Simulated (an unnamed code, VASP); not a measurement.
# LiC in two plane-wave programs

Wanted: the spread between two codes on one cell, functional and k mesh. Of the first pair: The structure shown is the start of the unnamed-code relaxation below; VASP solves that cell, so the two are compared at the walk's first step.

Method: plane waves, with VASP 6.6.1 beside it; HSE06, in the unnamed code.

**1. The structure**

Symmetry: Immm, No. 71, orthorhombic system. The conventional cell has a = 3.652 Å, b = 4.831 Å, c = 5.434 Å, α = 90.00°, β = 90.00°, γ = 90.00°. Nearest to Li lie 6 C at 2.21 to 2.40 Å. C has 1 C at 1.23 Å and 6 Li at 2.21 to 2.40 Å nearest. Farther neighbours are not listed.

**2. The unnamed code: relaxation, HSE06**

The unnamed code runs on its default PAW (the set named soft_2) files.

The two programs are compared at the cell with which this relaxation starts, whose forces are those of its first step.

Contents of input.yaml:

```yaml
crystal:
  lattice:
    - [-1.826, 2.4156, 2.7172]
    - [1.826, -2.4156, 2.7172]
    - [1.826, 2.4156, -2.7172]
  atoms:
    - { symbol: Li, position: [0.736, 0.236, 0.5] }
    - { symbol: Li, position: [0.264, 0.764, 0.5] }
    - { symbol: C, position: [0.1269, 0.0, 0.1269] }
    - { symbol: C, position: [0.8731, 0.0, 0.8731] }
kpoints:
  mp_grid: { grid: [6, 6, 6] }
hamiltonian:
  xc: hse06
scf:
  occupations: { method: gaussian, width: 0.02 }
output:
  forces: true
  stress: true
  eigenvalues: true
relax:
  adjacent_minimum: "off"
  f_tol: 0.005
  max_steps: 15
  cell: { stress_tol: 0.03 }
```

Started as:

```bash
$ dft run input.yaml --threads 4 --pin off --max-ram 8192MiB --backend cpu --events-out ev --progress --plain --runs-dir out
```

Numbers of over 12 decimals in the logs are rounded to 6 here.

The log of the run:

```text
Engine: dft, aarch64-unknown-linux-gnu
Pseudopotentials: kind: paw
Pseudopotential: Li, paw, valence charge 3, recommended cutoff 420 eV (normal), Li.paw
Pseudopotential: C, paw, valence charge 4, recommended cutoff 420 eV (normal), C.paw
Functional definition: HSE06
  parameter a = 0.25
  parameter omega = 0.11/bohr
  exchange = pbe_x - a*pbe_x_sr(omega) + a*exact_x_sr(omega)
  correlation = pbe_c
Crystal: 4 atoms, lattice volume = 47.941 Å³
Basis set: ecut = 420 eV, 923 PW (Γ), exchange–correlation on 60×60×60 points (8 copies of the dense FFT grid, shifted against one another)
Bands: 11, of which v1, the nominal top of the filled ones, is band 7 counted from 1 (6 counted from 0)
Symmetry: 8 space group operations
Space group: Immm (ITA 71), of the structure as read, at distance tolerance 3.6e-5 Å
k-points: 46 of 216
Non-local potential: Li, projectors of the file, l = 0: 3, l = 1: 2, l = 2: 1
Non-local potential: C, projectors of the file, l = 0: 2, l = 1: 2, l = 2: 1
PAW form: soft (Blöchl's): semilocal exchange-correlation on the pseudo side does not see the compensation charge
PAW frozen core: C, regenerated for the run's functional, and the local potential with it (the file was generated under x = pbe(κ = 0.804, μ = 0.219515), c = pbe(β = 0.066725))
PAW one-centre angular grid: Li, 110 points (default); XC on 96 Gauss nodes
PAW one-centre angular grid: C, 110 points (default); XC on 64 Gauss nodes
Initial density: superposition of atomic densities (neutral atoms: chi_scale 0, normalization atom), corrected by the library's trained network
Initial wavefunctions: pseudopotential atomic-orbital guess
Functional: x = pbe(κ = 0.804, μ = 0.219515), c = pbe(β = 0.066725), warm-up for x = pbe(κ = 0.804, μ = 0.219515) + 0.25 (exact − pbe) at short range (hse, ω = 0.207870 Å⁻¹), c = pbe(β = 0.066725); HSE06 as pw.x's `hse` composes it (authors' and Libxc's form: `xc: wpbeh`)
SCF iter   1: F=—  HF=-911.206642 eV  |F-HF|=—  |Δ(HF+E_count)|=         —  Δρ=1.29e-3  dr2=3.79e-4  ethr=1.77e-3  ⟨swp⟩=8.6  Hψ=2444  notcnv=0
preconditioner: auto → none  [insulator: Δε(μ)=3.553 eV  Ē_g=11.096 eV  σ=0.020 eV  W_gap=1.00  n_scr=12 (ndim 8)  ℏωp=17.0 eV  f_vac=0.013  D(μ)=0.00/eV (n_scr^D=0)]
SCF iter   2: F=—  HF=-911.209793 eV  |F-HF|=—  |Δ(HF+E_count)|=   3.15e-3  Δρ=5.83e-4  dr2=5.70e-5  ethr=2.71e-6  ⟨swp⟩=4.5  Hψ=1496  notcnv=0  defer=42
SCF iter   3: F=—  HF=-911.210883 eV  |F-HF|=—  |Δ(HF+E_count)|=   1.09e-3  Δρ=1.64e-4  dr2=1.18e-5  ethr=4.07e-7  ⟨swp⟩=3.2  Hψ=1191  notcnv=0  defer=6
iter 4 solved again at ethr=9.68e-10 eV; its pass at ethr=8.40e-8 eV (dr2=1.36e-7 eV) is discarded
SCF iter   4: F=—  HF=-911.210931 eV  |F-HF|=—  |Δ(HF+E_count)|=   4.73e-5  Δρ=2.48e-5  dr2=1.27e-7  ethr=9.68e-10  ⟨swp⟩=3.8  Hψ=2117  notcnv=0  defer=1
SCF iter   5: F=—  HF=-911.210931 eV  |F-HF|=—  |Δ(HF+E_count)|=   3.03e-7  Δρ=3.21e-6  dr2=2.03e-9  ethr=9.09e-10  ⟨swp⟩=3.0  Hψ=1016  notcnv=0  defer=1
SCF iter   6: F=—  HF=-911.210931 eV  |F-HF|=—  |Δ(HF+E_count)|=   8.85e-9  Δρ=3.43e-7  dr2=2.24e-11  ethr=1.45e-11  ⟨swp⟩=3.1  Hψ=1067  notcnv=0
SCF iter   7: F=-911.210931 eV  HF=-911.210931 eV  |F-HF|=3.41e-13  |Δ(HF+E_count)|=  9.94e-11  Δρ=4.76e-8  dr2=7.34e-13  ethr=1.00e-12  ⟨swp⟩=3.0  Hψ=934  notcnv=0
SCF 1 converged in 7 iterations: F = -911.210931 eV  dr2 = 7.34e-13
  greatest PAW one-centre occupation: 1.000 electrons in one spin orbital (limit 2), on the Li atom at site 1 (counted from 0), in its partial waves of l = 0
Initial density: handed on by an earlier stage of this run
Initial wavefunctions: those handed on with the density
Functional: x = pbe(κ = 0.804, μ = 0.219515) + 0.25 (exact − pbe) at short range (hse, ω = 0.207870 Å⁻¹), c = pbe(β = 0.066725); HSE06 as pw.x's `hse` composes it (authors' and Libxc's form: `xc: wpbeh`)
Exchange kernel: α = 0.2500, screened, ω = 0.2079 Å⁻¹, Wigner–Seitz truncation, v(0) = 1046.5978 eV·Å³, q-mesh 6×6×6, nearest image of the exchange supercell L = 21.91 Å, pair-density grid 18×18×18, without the augmentation charges, whose exchange is taken in its separable form by FFT convolution over the k-point mesh (sized by the pseudopotential files, 25×27×20 at the most), smooth part of the exact exchange by density-matrix convolution
Frozen-core exchange: fock
iter 1 solved again at ethr=3.28e-5 eV; its pass at ethr=1.00e-1 eV (dr2=4.59e-3 eV) is discarded
SCF iter   1: F=—  HF=-911.377977 eV  |F-HF|=—  |Δ(HF+E_count)|=         —  Δρ=5.02e-3  dr2=6.11e-3  ethr=3.28e-5  ⟨swp⟩=5.0  Hψ=2868  notcnv=0
preconditioner: auto → none  [insulator: Δε(μ)=4.891 eV  Ē_g=12.873 eV  σ=0.020 eV  W_gap=1.00  n_scr=12 (ndim 8)  ℏωp=17.0 eV  f_vac=0.013  D(μ)=0.00/eV (n_scr^D=0)]
[...]
SCF 18 stopped early in 5 iterations: F = -911.405484 eV  dr2 = 9.74e-9
  Residual-converged pass: ⟨swp⟩=3.0  Hψ=918  notcnv=0  max |occ|·‖R‖ = 2.0e-6 eV (tolerance 2.1e-6 eV)  dr2=9.78e-9  dr2_onsite=7.18e-11  max |Δocc| = 0.0e0
hybrid outer 1: dexx = +2.614e-5 eV, tail = 7.93e-8 eV
[...]
Frozen-core exchange: fock
iter 1 solved again at ethr=1.85e-11 eV; its pass at ethr=1.00e-1 eV (dr2=2.59e-9 eV) is discarded
SCF iter   1: F=—  HF=-911.405415 eV  |F-HF|=—  |Δ(HF+E_count)|=         —  Δρ=4.68e-6  dr2=1.86e-9  ethr=1.85e-11  ⟨swp⟩=13.7  Hψ=3636  notcnv=3
preconditioner: auto → none  [insulator: Δε(μ)=5.147 eV  Ē_g=13.144 eV  σ=0.020 eV  W_gap=1.00  n_scr=12 (ndim 8)  ℏωp=17.2 eV  f_vac=0.014  D(μ)=0.00/eV (n_scr^D=0)]
SCF iter   2: F=—  HF=-911.405415 eV  |F-HF|=—  |Δ(HF+E_count)|=   4.54e-9  Δρ=2.26e-6  dr2=4.22e-10  ethr=1.21e-11  ⟨swp⟩=3.0  Hψ=987  notcnv=0
iter 3 solved again at ethr=1.00e-12 eV; its pass at ethr=2.12e-12 eV (dr2=1.84e-11 eV) is discarded
SCF iter   3: F=—  HF=-911.405415 eV  |F-HF|=—  |Δ(HF+E_count)|=   4.91e-9  Δρ=5.39e-7  dr2=1.91e-11  ethr=1.00e-12  ⟨swp⟩=3.4  Hψ=2419  notcnv=0
SCF iter   4: F=-911.405415 eV  HF=-911.405415 eV  |F-HF|=1.40e-11  |Δ(HF+E_count)|=  9.82e-11  Δρ=1.77e-7  dr2=2.49e-12  ethr=1.00e-12  ⟨swp⟩=2.0  Hψ=828  notcnv=0
SCF 20 converged in 4 iterations: F = -911.405415 eV  dr2 = 2.49e-12
  Residual-converged pass: ⟨swp⟩=4.0  Hψ=1293  notcnv=0  max |occ|·‖R‖ = 1.0e-8 eV (tolerance 1.0e-8 eV)  dr2=2.63e-12  dr2_onsite=2.90e-13  max |Δocc| = 0.0e0
hybrid outer 1: dexx = +3.523e-9 eV, tail = 8.08e-12 eV
Exchange kernel: α = 0.2500, screened, ω = 0.2079 Å⁻¹, Wigner–Seitz truncation, v(0) = 1046.5425 eV·Å³, q-mesh 6×6×6, nearest image of the exchange supercell L = 21.67 Å, pair-density grid 18×18×18, without the augmentation charges, whose exchange is taken in its separable form by FFT convolution over the k-point mesh (sized by the pseudopotential files, 24×27×20 at the most), smooth part of the exact exchange by density-matrix convolution
Frozen-core exchange: fock
SCF iter   1: F=—  HF=-911.405415 eV  |F-HF|=—  |Δ(HF+E_count)|=         —  Δρ=1.78e-7  dr2=1.89e-12  ethr=1.03e-12  ⟨swp⟩=11.3  Hψ=2022  notcnv=0
SCF iter   2: F=-911.405415 eV  HF=-911.405415 eV  |F-HF|=1.59e-12  |Δ(HF+E_count)|=  1.24e-11  Δρ=6.17e-8  dr2=2.44e-13  ethr=1.00e-12  ⟨swp⟩=2.0  Hψ=828  notcnv=0
SCF 21 converged in 2 iterations: F = -911.405415 eV  dr2 = 2.44e-13
  Residual-converged pass: ⟨swp⟩=3.1  Hψ=1149  notcnv=0  max |occ|·‖R‖ = 9.3e-9 eV (tolerance 1.0e-8 eV)  dr2=2.44e-13  dr2_onsite=9.31e-14  max |Δocc| = 0.0e0
hybrid outer 2: dexx = +1.563e-13 eV, tail = 6.66e-13 eV, Δε = 8.37e-7 eV (about 2.85e-7 eV left of the loop's levels), ΔF = 4.11e-6 eV/Å (tail 3.73e-6)
relax step   8: F+E_penalty+E_count = -911.40541455 eV  Δ(F+E_penalty+E_count) = +7.007e-5 eV  max|allowed force component| = 8.865e-4 eV/Å  Δτ_max = 0.0000 Å  P = -0.003 GPa  Ω = 46.387 Å³  stress off target by 6.25e-3 GPa  SCF on the basis re-selected at this cell (its energy is not comparable with the rows above)  (6 SCF iters)
basis re-selected at this cell: Δ(F+E_penalty+E_count) = +7.007e-5 eV, ΔP = -0.002 GPa vs the last step (what re-selecting the basis moved, of the pressure what is left beyond the Pulay correction that the steps carried, after the strain that the cell walked since its last selection, with what the two solves' SCF thresholds leave and, on support functions, any second-order correction that the steps lacked; it is no m [...]
hybrid SCF converged: 2 outer / 6 inner (+0 warm-up), last move |dexx| = 1.56e-13 eV, tail = 6.66e-13 eV
Stability not checked: this state was not tested for a lower state beside it, because the functional holds exact exchange (a hybrid, or Hartree-Fock), whose exchange loop this test does not read (fock_operator; see scf.lower_state_search)
Free energy (F): -911.405415 eV
Frozen-core exchange: fock
Harris-Foulkes:  -911.405415 eV  (|F-HF|=1.59e-12)
Internal energy: -911.405415 eV  (E = F + TS)
E sigma→0 (E₀):  -911.405415 eV
Fermi energy:    2.520722 eV
--- Per-component energies (eV) ---
  E_band       = -221.193352
  E_kinetic    = 218.307334
  E_local      = -529.865735  (includes V_loc(G=0)·N_el)
  E_nonlocal   = -10.707794
  E_hartree    = 155.684089
  E_xc         = -94.914781
  E_vxc        = -117.017927  (∫ρ·V_xc dr)
  E_exx        = -40.188008  (= α·E_x^exact, valence–valence)
  E_paw        = -221.731423  (= ΣΔE_a)
  E_vpaw       = -12.901426  (= ΣTr[D̂ρ^β])
  E_aug_tail   = 0.000031  (compensation charges beyond the density's cutoff)
  E_ewald      = -387.954691
  E_core_change = -0.034436  (= ΣΔE_core)
  E_smearing   = -0.000000  (= −TS)
  E_closure    = 0.000000  (closes the sum)
  Σ components = -911.405415   (vs F -911.405415, Δ=-1.14e-13)
--- Forces (eV/Å), atoms counted from 1 ---
  atom   1  Li     0.00000000     0.00000000    -0.00004789
  atom   2  Li     0.00000000     0.00000000     0.00004789
  atom   3  C      0.00000000    -0.00088654     0.00000000
  atom   4  C      0.00000000     0.00088654     0.00000000
  max |Σ_I F_I| component: 0.00e0 eV/Å
--- Stress (GPa, compression-positive) ---
       -0.000885       0.000000       0.000000
        0.000000      -0.006250       0.000000
        0.000000       0.000000      -0.001534
  P = ⅓ Tr σ = -0.0029 GPa (-0.029 kbar)
--- Band table (eV; the first three rows and the last of 46) ---
  k-point 0: bands = [... 3 lower, -2.1710, -1.9100, 0.0396, 0.1440, 4.8974, 8.4600, 9.4010, 11.5900]
  k-point 1: bands = [... 3 lower, -2.8732, -1.2154, -0.3166, -0.2130, 5.5123, 7.3917, 9.9211, 11.3889]
  k-point 2: bands = [... 3 lower, -3.3483, -1.4376, -0.8879, -0.1747, 5.6419, 6.7027, 11.1099, 12.0875]
  k-point 45: bands = [... 3 lower, -4.1178, -1.9089, -0.8146, -0.7708, 8.7166, 9.9187, 9.9400, 11.1402]
--- Relaxed structure (6 steps of the walk, 6 accepted, 2 SCFs on fresh bases) ---
  F+E_penalty+E_count = -911.40541455 eV   max|allowed force component| = 8.865e-4 eV/Å   (the final SCF, on the basis selected at the relaxed cell)
  cell:  # Å, volume = 46.3873 Å³
    - [-1.806120, 2.403679, 2.671258]
    - [1.806120, -2.403679, 2.671258]
    - [1.806120, 2.403679, -2.671258]
  atoms:
    - { symbol: Li, position: [0.737985, 0.237985, 0.500000] }
    - { symbol: Li, position: [0.262015, 0.762015, 0.500000] }
    - { symbol: C, position: [0.129620, 0, 0.129620] }
    - { symbol: C, position: [0.870380, 0, 0.870380] }
```

It took 80 s on 4 threads of Arm Neoverse V2, shared host; peak memory 1.4 GiB.

**3. VASP: single point, HSE06, start cell, pair 1**

The same cell, functional, mesh and smearing now go to VASP, with its own data sets.

Lines of VASP's logs that name or quote its potential files are left out.

The run reads the wave functions of an earlier VASP run, which isn't shown here.

Contents of INCAR:

```
SYSTEM = LiC
PREC = Accurate
ENCUT = 650
EDIFF = 1E-06
NELM = 100
ISMEAR = 0
SIGMA = 0.02
LREAL = .FALSE.
ALGO = Normal
LHFCALC = .TRUE.
AEXX = 0.25
GGA = PE
HFSCREEN = 0.208
LASPH = .TRUE.
NBANDS = 13
PRECFOCK = Fast
LORBIT = 11
LWAVE = .FALSE.
LCHARG = .FALSE.
KPAR = 8
ISIF = 2
```

Contents of POSCAR:

```
LiC
1.0
   -1.8260000000      2.4156000000      2.7172000000
    1.8260000000     -2.4156000000      2.7172000000
    1.8260000000      2.4156000000     -2.7172000000
Li C
2 2
Direct
    0.7359999264      0.2359999264      0.5000000000
    0.2640000736      0.7640000736      0.5000000000
    0.1268999420      0.0000000000      0.1268999420
    0.8731000580      0.0000000000      0.8731000580
```

Contents of KPOINTS:

```
Automatic mesh
0
Gamma
6 6 6
0 0 0
```

The projector-augmented-wave data sets are Li_sv and C (PBE family, release 64).

Started as:

```bash
$ mpirun -np 8 vasp_std
```

The log of the run:

```text
[banner, memory and clock lines left out]
running    8 mpi-ranks, on    1 nodes
 distrk:  each k-point on    1 cores,    8 groups
 distr:  one band on    1 cores,    1 groups

 POSCAR found type information on POSCAR LiC
 POSCAR found :  2 types and       4 ions
|                                                                             |
|           W    W    AA    RRRRR   N    N  II  N    N   GGGG   !!!           |
|           W    W   A  A   R    R  NN   N  II  NN   N  G    G  !!!           |
|           W    W  A    A  R    R  N N  N  II  N N  N  G       !!!           |
|           W WW W  AAAAAA  RRRRR   N  N N  II  N  N N  G  GGG   !            |
|           WW  WW  A    A  R   R   N   NN  II  N   NN  G    G                |
|           W    W  A    A  R    R  N    N  II  N    N   GGGG   !!!           |
|                                                                             |
|     For optimal performance we recommend to set                             |
|       NCORE = 2 up to number-of-cores-per-socket                            |
|     NCORE specifies how many cores store one orbital (NPAR=cpu/NCORE).      |
|     This setting can greatly improve the performance of VASP for DFT.       |
|     The default, NCORE=1 might be grossly inefficient on modern             |
|     multi-core architectures or massively parallel machines. Do your        |
|     Unfortunately you need to use the default for GW and RPA                |
|     calculations (for HF NCORE is supported but not extensively tested      |
|     yet).                                                                   |
|                                                                             |

 LDA part: xc-table for (Slater+PW92), standard interpolation
 found WAVECAR, reading the header
 POSCAR, INCAR and KPOINTS ok, starting setup
 FFT: planning ... GRIDC
 FFT: planning ... GRID_SOFT
 FFT: planning ... GRID
 reading WAVECAR
 the WAVECAR file was read successfully
 initial charge from wavefunction
 entering main loop
       N       E                     dE             d eps       ncg     rms          rms(c)
DAV:   1    -0.251320095501E+02   -0.25132E+02   -0.37934E-01  1226   0.555E+00    0.592E-01
DAV:   2    -0.251344066786E+02   -0.23971E-02   -0.14334E-02  1731   0.102E+00    0.375E-01
DAV:   3    -0.251339284466E+02    0.47823E-03   -0.11221E-03  1679   0.290E-01    0.206E-01
DAV:   4    -0.251337748392E+02    0.15361E-03   -0.14488E-04  1628   0.105E-01    0.112E-01
DAV:   5    -0.251337244490E+02    0.50390E-04   -0.54576E-05  1954   0.569E-02    0.629E-02
DAV:   6    -0.251337101337E+02    0.14315E-04   -0.11996E-05  1949   0.292E-02    0.359E-02
DAV:   7    -0.251337069665E+02    0.31673E-05   -0.35412E-06  1476   0.161E-02    0.205E-02
DAV:   8    -0.251337066263E+02    0.34019E-06   -0.11889E-06  1173   0.101E-02
   1 F= -.25133707E+02 E0= -.25133707E+02  d E =-.362626E-15
```

Parts of OUTCAR (step 3):

```text
ion  position               nearest neighbor table
   1  0.736  0.236  0.500-   4 2.21   3 2.21   2 2.57
   2  0.264  0.764  0.500-   4 2.21   3 2.21   1 2.57
   3  0.127  0.000  0.127-   4 1.23   2 2.21   1 2.21
   4  0.873  0.000  0.873-   3 1.23   1 2.21   2 2.21

  LATTYP: Found a body centered orthorhombic cell.
 ALAT       =     3.6520000000
 B/A-ratio  =     1.3228915663
 C/A-ratio  =     1.4880613363

 Subroutine GETGRP returns: Found  8 space group operations
 (whereof  8 operations were pure point group operations)

The static configuration has the point symmetry D_2h.

 Found     46 irreducible k-points:

   k-points           NKPTS =     46   k-points in BZ     NKDIM =    216   number of bands    NBANDS=     13

   dimension x,y,z NGX =    36 NGY =   36 NGZ =   36
   dimension x,y,z NGXF=    72 NGYF=   72 NGZF=   72

   ENCUT  =  650.0 eV  47.77 Ry    6.91 a.u.   8.46  8.46  8.46*2*pi/ulx,y,z

   NELECT =      14.0000    total number of electrons

 k-points in reciprocal lattice and weights: Automatic mesh
   0.00000000  0.00000000  0.00000000       0.005
   0.16666667 -0.00000000  0.00000000       0.019
   0.33333333  0.00000000  0.00000000       0.019
   0.50000000 -0.00000000  0.00000000       0.009
  -0.00000000  0.16666667  0.00000000       0.019
   0.16666667  0.16666667  0.00000000       0.037
   0.33333333  0.16666667  0.00000000       0.037
   0.50000000  0.16666667  0.00000000       0.037
  -0.33333333  0.16666667  0.00000000       0.037
[...]
-0.33333333 -0.33333333  0.33333333       0.009
   0.50000000  0.50000000  0.50000000       0.005

  exchange ACFDT corr.  =         0.00000000  see jH, gK, PRB 81, 115126

 average (electrostatic) potential at core
       1 -57.0001       2 -57.0001       3 -48.2072       4 -48.2072

 E-fermi :  -1.1818

 k-point     1 :       0.0000    0.0000    0.0000
  band No.  band energies     occupation
    ...
      3     -14.7471      2.00000
      4      -3.4759      2.00000
      5      -3.2544      2.00000
      6      -1.4689      2.00000
      7      -1.3337      2.00000
      8       3.6860      0.00000
      9       7.2637      0.00000
     10       7.8407      0.00000
     11      10.0067      0.00000
     12      10.5097      0.00000
    ...

 k-point     2 :       0.1667   -0.0000    0.0000
  band No.  band energies     occupation
    ...
      3     -14.7057      2.00000
      4      -4.3194      2.00000
      5      -2.5874      2.00000
      6      -1.6147      2.00000
      7      -1.4315      2.00000
      8       4.3000      0.00000
      9       7.1708      0.00000
     10       8.0675      0.00000
     11       9.5744      0.00000
     12      10.7489      0.00000
    ...

 k-point     3 :       0.3333    0.0000    0.0000
  band No.  band energies     occupation
    ...
      3     -14.6191      2.00000
      4      -5.1334      2.00000
      5      -2.1418      2.00000
      6      -1.7724      2.00000
      7      -1.6152      2.00000
      8       5.4317      0.00000
      9       6.9036      0.00000
     10       8.6056      0.00000
     11       8.9855      0.00000
     12      11.3726      0.00000
    ...

  Total       -0.4576554      1.9196059     -0.6097824      0.0000000      0.0000000      0.0000000
  in kB      -15.2947278     64.1527484    -20.3787755      0.0000000      0.0000000      0.0000000
  external PRESSURE =       9.4930817 kB  Pullay stress =       0.0000000 kB

  energy-cutoff  :      650.00
  volume of cell :       47.94
      direct lattice vectors                 reciprocal lattice vectors
    -1.826000000  2.415600000  2.717200000     0.000000000  0.206987912  0.184012955
     1.826000000 -2.415600000  2.717200000     0.273822563  0.000000000  0.184012955
     1.826000000  2.415600000 -2.717200000     0.273822563  0.206987912  0.000000000

 POSITION                                       TOTAL-FORCE (eV/Angst)
 -----------------------------------------------------------------------------------
      0.00000      2.41560      1.28252         0.000000      0.000000      0.025925
      1.82600      0.00000      1.43468        -0.000000     -0.000000     -0.025925
      0.00000      0.61308      0.00000        -0.000000      2.062302     -0.000000
      0.00000      4.21812      0.00000        -0.000000     -2.062302      0.000000
 -----------------------------------------------------------------------------------
    total drift:                                0.000000      0.000000      0.000000

  FREE ENERGIE OF THE ION-ELECTRON SYSTEM (eV)
  ---------------------------------------------------
  free  energy   TOTEN  =       -25.1337066263 eV

  energy  without entropy=      -25.1337066263  energy(sigma->0) =      -25.13370663

 total charge
# of ion       s       p       d       tot
------------------------------------------
    1        2.019   0.059   0.000   2.078
    2        2.019   0.059   0.000   2.078
    3        0.944   1.636   0.000   2.579
    4        0.944   1.636   0.000   2.579
--------------------------------------------------
tot          5.924   3.390   0.000   9.314

[... 3 further parts left out ...]
```

The run ends at a pressure of 0.95 GPa, with forces up to 2.1 eV/Å.

[end of part 1 of 2]

[Lines on the potential files, build, host, timing and source positions are cut from VASP's logs without a mark.]

[Logs are printed without paths, hosts, clocks, repeated set-up lines and the standing remarks that a program may print on its own settings, such as how far it seeks lower states.]

[Hosts, paths, dates, database ids (printed as entryN), source tags and the programs' standing remarks are cut or masked in the printed files.]

[VASP runs that did not converge can be left out without a line of their own.]
